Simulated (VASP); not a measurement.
# TiPd (R3m) in VASP: notebook

Runs on TiPd. Level: LDA. Tasks: single point.

Everything below comes from runs of VASP 6.6.1. Logs are shortened: lines on timing, memory, paths and dates and some standing lists are left out, and cuts for length are marked.

### 1 The cell of the first run

Symmetry: R3m, No. 160, trigonal system. Conventional cell: a = 4.497 Å, b = 4.497 Å, c = 5.508 Å, α = 90.00°, β = 90.00°, γ = 120.00°. Ti (site symmetry 3m) is surrounded by 8 Pd at 2.68 to 2.83 Å. Around Pd (site symmetry 3m) lie 8 Ti at 2.68 to 2.83 Å.

### 2 Single point, LDA

The input, INCAR:

```
SYSTEM = TiPd
  ALGO = Fast
  EDIFF = 1E-6
  ENCUT = 520
  GGA = CA
  ISIF = 2
  ISMEAR = 0
  LASPH = .True.
  LCHARG = .False.
  LREAL = .False.
  LWAVE = .False.
  NBANDS = 18
  NELM = 100
  PREC = Accurate
  SIGMA = 0.15
```

The input, KPOINTS:

```
k-points
0
Gamma
  16 16 16
  0 0 0
```

The input, POSCAR:

```
TiPd
1.0
    3.1800000000      0.0000000000      0.0000000000
    0.0000000000      3.1800000000      0.0000000000
    0.0000000000      0.0000000000      3.1800000000
Ti Pd
1 1
Direct
    0.4863832484      0.4863832484      0.4863832484
    0.0000000000      0.0000000000      0.0000000000
```

Potentials or basis: VASP PAW LDA potentials, release 64 (Ti_sv, Pd).

The run is started by

```
$ cat potpaw_LDA.64/Ti_sv/POTCAR potpaw_LDA.64/Pd/POTCAR > POTCAR
$ mpirun -np 1 vasp_std > vasp.out
```

OUTCAR:

```text
SYSTEM = TiPd
   EDIFF = 1E-6
   ENCUT = 520
   GGA = CA
   ISIF = 2
   ISMEAR = 0
   LASPH = .True.
   LREAL = .False.
   NELM = 100
   PREC = Accurate

 ion  position               nearest neighbor table
   1  0.486  0.486  0.486-   2 2.68   2 2.73   2 2.73   2 2.73   2 2.78   2 2.78   2 2.78   2 2.83

   2  0.000  0.000  0.000-   1 2.68   1 2.73   1 2.73   1 2.73   1 2.78   1 2.78   1 2.78   1 2.83

  LATTYP: Found a simple cubic cell.
 ALAT       =     3.1800000000

  Lattice vectors:

 A1 = (   3.1800000000,   0.0000000000,   0.0000000000)
 A2 = (   0.0000000000,   3.1800000000,   0.0000000000)
 A3 = (   0.0000000000,   0.0000000000,   3.1800000000)

Analysis of symmetry for initial positions (statically):
=====================================================================
 Subroutine PRICEL returns:
 Original cell was already a primitive cell.

 Routine SETGRP: Setting up the symmetry group for a
 simple cubic supercell.

 Subroutine GETGRP returns: Found  6 space group operations
 (whereof  6 operations were pure point group operations)
 out of a pool of 48 trial point group operations.

The static configuration has the point symmetry C_3v.

Analysis of symmetry for dynamics (positions and initial velocities):
=====================================================================
 Subroutine PRICEL returns:
 Original cell was already a primitive cell.

 Routine SETGRP: Setting up the symmetry group for a
 simple cubic supercell.

 Subroutine GETGRP returns: Found  6 space group operations
 (whereof  6 operations were pure point group operations)
 out of a pool of 48 trial point group operations.

The dynamic configuration has the point symmetry C_3v.

 Subroutine INISYM returns: Found  6 space group operations
 (whereof  6 operations are pure point group operations),
 and found     1 'primitive' translations

----------------------------------------------------------------------------------------

                                     Primitive cell

  volume of cell :      32.1574

  direct lattice vectors                    reciprocal lattice vectors
     3.180000000  0.000000000  0.000000000     0.314465409  0.000000000  0.000000000
     0.000000000  3.180000000  0.000000000     0.000000000  0.314465409  0.000000000
     0.000000000  0.000000000  3.180000000     0.000000000  0.000000000  0.314465409

  length of vectors
     3.180000000  3.180000000  3.180000000     0.314465409  0.314465409  0.314465409

  position of ions in fractional coordinates (direct lattice)
     0.486383248  0.486383248  0.486383248
     0.000000000  0.000000000  0.000000000

  ion indices of the primitive-cell ions
   primitive index   ion index
                 1           1
                 2           2

----------------------------------------------------------------------------------------

 KPOINTS: k-points

Automatic generation of k-mesh.
 Grid dimensions read from file:
 generate k-points for:   16   16   16

 Generating k-lattice:

  Cartesian coordinates                     Fractional coordinates (reciprocal lattice)
     0.019654088  0.000000000  0.000000000     0.062500000  0.000000000  0.000000000
     0.000000000  0.019654088  0.000000000     0.000000000  0.062500000  0.000000000
     0.000000000  0.000000000  0.019654088     0.000000000  0.000000000  0.062500000

  Length of vectors
     0.019654088  0.019654088  0.019654088

  Shift w.r.t. Gamma in fractional coordinates (k-lattice)
     0.000000000  0.000000000  0.000000000

 Subroutine IBZKPT returns following result:
 ===========================================

 Found    417 irreducible k-points:

 Following reciprocal coordinates:
            Coordinates               Weight
  0.000000  0.000000  0.000000      1.000000
  0.062500  0.000000  0.000000      6.000000
  0.125000  0.000000  0.000000      6.000000
  0.187500  0.000000  0.000000      6.000000
  0.250000  0.000000  0.000000      6.000000
  0.312500  0.000000  0.000000      6.000000
[... 16 lines left out ...]
 -0.062500  0.437500  0.000000     12.000000
  0.500000  0.062500  0.000000     12.000000
 [... further k-points ...]
   k-points           NKPTS =    417   k-points in BZ     NKDIM =    417   number of bands    NBANDS=     18
   number of dos      NEDOS =    301   number of ions     NIONS =      2
   total plane-waves  NPLWV =  13824
   dimension x,y,z NGX =    24 NGY =   24 NGZ =   24
   dimension x,y,z NGXF=    48 NGYF=   48 NGZF=   48
   ions per type =               1   1
   NGX,Y,Z   is equivalent  to a cutoff of  12.55, 12.55, 12.55 a.u.
   NGXF,Y,Z  is equivalent  to a cutoff of  25.09, 25.09, 25.09 a.u.
 SYSTEM =  TiPd
   PREC   = accura    normal or accurate (medium, high low for compatibility)
   ISTART =      0    job   : 0-new  1-cont  2-samecut
   ICHARG =      2    charge: 1-file 2-atom 10-const
   ISPIN  =      1    spin polarized calculation?
   LNONCOLLINEAR =      F non collinear calculations
   LSORBIT =      F    spin-orbit coupling
   LASPH  =      T    aspherical Exc in radial PAW
   ENCUT  =  520.0 eV  38.22 Ry    6.18 a.u.   5.91  5.91  5.91*2*pi/ulx,y,z
   NELM   =    100;   NELMIN=  2; NELMDL= -5     # of ELM steps
   EDIFF  = 0.1E-05   stopping-criterion for ELM
   LREAL  =      F    real-space projection
   EDIFFG = 0.1E-04   stopping-criterion for IOM
   NSW    =      0    number of steps for IOM
   IBRION =     -1    ionic relax: 0-MD 1-quasi-New 2-CG
   NFREE  =      0    steps in history (QN), initial steepest desc. (CG)
   ISIF   =      2    stress and relaxation
   ISYM   =      2    0-nonsym 1-usesym 2-fastsym
   POTIM  = 0.5000    time-step for ionic-motion
   TEBEG  =    0.0;   TEEND  =   0.0 temperature during run
   PSTRESS=    0.0 pullay stress
   NELECT =      22.0000    total number of electrons
   NUPDOWN=      -1.0000    fix difference up-down
   EMIN   =  10.00;   EMAX   =-10.00  energy-range for DOS
   EFERMI =   0.00;   METHOD = LEGACY
   ISMEAR =     0;   SIGMA  =   0.15  broadening in eV -4-tet -1-fermi 0-gaus
   EFERMI_NEDOS =   21; number of points for ismear=-14 and -15
   IALGO  =     68    algorithm
   IMIX   =      4    mixing-type and parameters
     AMIX     =   0.40;   BMIX     =  1.00
     AMIX_MAG =   1.60;   BMIX_MAG =  1.00
  volume/ion in A,a.u.               =      16.08       108.50
  Fermi-wavevector in a.u.,A,eV,Ry     =   1.442520  2.725968 28.311885  2.080865
  Thomas-Fermi vector in A             =   2.561031
   LORBIT       =      0    0 simple, 1 ext, 2 COOP (PROOUT), +10 PAW based schemes
   GGA     = CA    functional components
   LHFCALC =     F    Hartree Fock is set to
   AEXX    =    0.0000 exact exchange contribution
   IVDW    =     0    specifies the selected vdW correction
   LEPSILON=     F    determine dielectric tensor
   LRPA    =     F    only Hartree local field effects (RPA)
 non-spin polarized calculation
 RMM-DIIS sequential band-by-band and
 Gauss-broadening in eV      SIGMA  =   0.15
  energy-cutoff  :      520.00
  volume of cell :       32.16
 maximum number of plane-waves:       912
   NGX = 11   NGY = 11   NGZ = 11

 number of electron      22.0000000 magnetization

 Free energy of the ion-electron system (eV)
  ---------------------------------------------------
  ext. energy  EPLUGINS =         0.00000000
  ---------------------------------------------------
  free energy    TOTEN  =       -15.93795319 eV

  energy without entropy =      -15.90043767  energy(sigma->0) =      -15.91919543

 E-fermi :   9.4012     XC(G=0): -12.5880

 val. band max:        9.4010257356   @ k =   0.3750   0.0625   0.0000
 cond. band min:       9.4018182155   @ k =  -0.0625   0.3750   0.0000
 fundamental gap:      0.0007924798
 Fermi energy:         9.4012130501

 k-point     1 :       0.0000    0.0000    0.0000
  band No.  band energies     occupation
      1     -47.4293      2.00000
      2     -23.9646      2.00000
      3     -23.9624      2.00000
      4     -23.9624      2.00000
      5       2.1383      2.00000
      6       4.3202      2.00000
[... 10 lines left out ...]
     17      17.3554      0.00000
     18      17.3554      0.00000

 k-point     2 :       0.0625    0.0000    0.0000
  band No.  band energies     occupation
      1     -47.4288      2.00000
      2     -23.9697      2.00000
      3     -23.9634      2.00000
      4     -23.9621      2.00000
      5       2.2091      2.00000
      6       4.3459      2.00000
[... 10 lines left out ...]
     17      17.5362      0.00000
     18      17.5362      0.00000

 k-point     3 :       0.1250    0.0000    0.0000
  band No.  band energies     occupation
      1     -47.4271      2.00000
      2     -23.9875      2.00000
      3     -23.9625      2.00000
      4     -23.9611      2.00000
      5       2.4178      2.00000
      6       4.4214      2.00000
[... 10 lines left out ...]
     17      18.0422      0.00000
     18      18.0469      0.00000

 k-point     4 :       0.1875    0.0000    0.0000
  band No.  band energies     occupation
      1     -47.4246      2.00000
      2     -24.0144      2.00000
      3     -23.9610      2.00000
      4     -23.9595      2.00000
      5       2.7523      2.00000
      6       4.5407      2.00000
[... 375 lines left out ...]
      4     -23.9535      2.00000
      5       4.5139      2.00000
      6       5.1608      2.00000
[... 10 lines left out ...]
     17      22.1563      0.00000
     18      23.0802      0.00000

 k-point    23 :      -0.0625    0.4375    0.0000
  band No.  band energies     occupation
      1     -47.4139      2.00000
      2     -24.1203      2.00000
      3     -23.9600      2.00000
      4     -23.9535      2.00000
      5       4.5142      2.00000
      6       5.1604      2.00000
[... 10 lines left out ...]
     17      22.1241      0.00000
     18      23.1143      0.00000

 k-point    24 :       0.5000    0.0625    0.0000
  band No.  band energies     occupation
      1     -47.4133      2.00000
      2     -24.1265      2.00000
      3     -23.9596      2.00000
      4     -23.9532      2.00000
      5       4.6315      2.00000
      6       5.2063      2.00000
[... 10 lines left out ...]
     17      22.7250      0.00000
     18      23.6305      0.00000

 [... further k-points ...]

------------------------ aborting loop because EDIFF is reached ----------------------------------------

  FORCE on cell =-STRESS in cart. coord.  units (eV):
  Direction    XX          YY          ZZ          XY          YZ          ZX
  --------------------------------------------------------------------------------------
  -------------------------------------------------------------------------------------
  Total       -2.2219897     -2.2219897     -2.2219897      0.0106179      0.0106179      0.0106179
  in kB     -110.7060268   -110.7060268   -110.7060268      0.5290137      0.5290137      0.5290137
  external PRESSURE =    -110.7060268 kB  Pullay stress =       0.0000000 kB

 VOLUME and BASIS-vectors are now :
 -----------------------------------------------------------------------------
  energy-cutoff  :      520.00
  volume of cell :       32.16
      direct lattice vectors                 reciprocal lattice vectors
     3.180000000  0.000000000  0.000000000     0.314465409  0.000000000  0.000000000
     0.000000000  3.180000000  0.000000000     0.000000000  0.314465409  0.000000000
     0.000000000  0.000000000  3.180000000     0.000000000  0.000000000  0.314465409

 POSITION                                       TOTAL-FORCE (eV/Angst)
 -----------------------------------------------------------------------------------
      1.54670      1.54670      1.54670         0.103137      0.103137      0.103137
      0.00000      0.00000      0.00000        -0.103137     -0.103137     -0.103137
 -----------------------------------------------------------------------------------
    total drift:                                0.000082      0.000082      0.000084

  FREE ENERGIE OF THE ION-ELECTRON SYSTEM (eV)
  ---------------------------------------------------
  free  energy   TOTEN  =       -15.9379531897 eV

  energy  without entropy=      -15.9004376709  energy(sigma->0) =      -15.91919543
```

Wall time 1.7 min (1 thread of Intel Xeon 6975P-C (Granite Rapids), shared host); peak memory 0.34 GiB.

What came out:

```yaml
Free_energy: -15.9380 eV
Pressure: -11.1 GPa
Largest_force: 0.179 eV/Å
Band_gap_on_the_k_mesh: none (metal or under the smearing width)
```

Forces in eV/Å, atoms in the order of the input:
```
Ti   0.103  0.103  0.103
Pd  -0.103 -0.103 -0.103
```

(Part 1 of 2 ends here.)
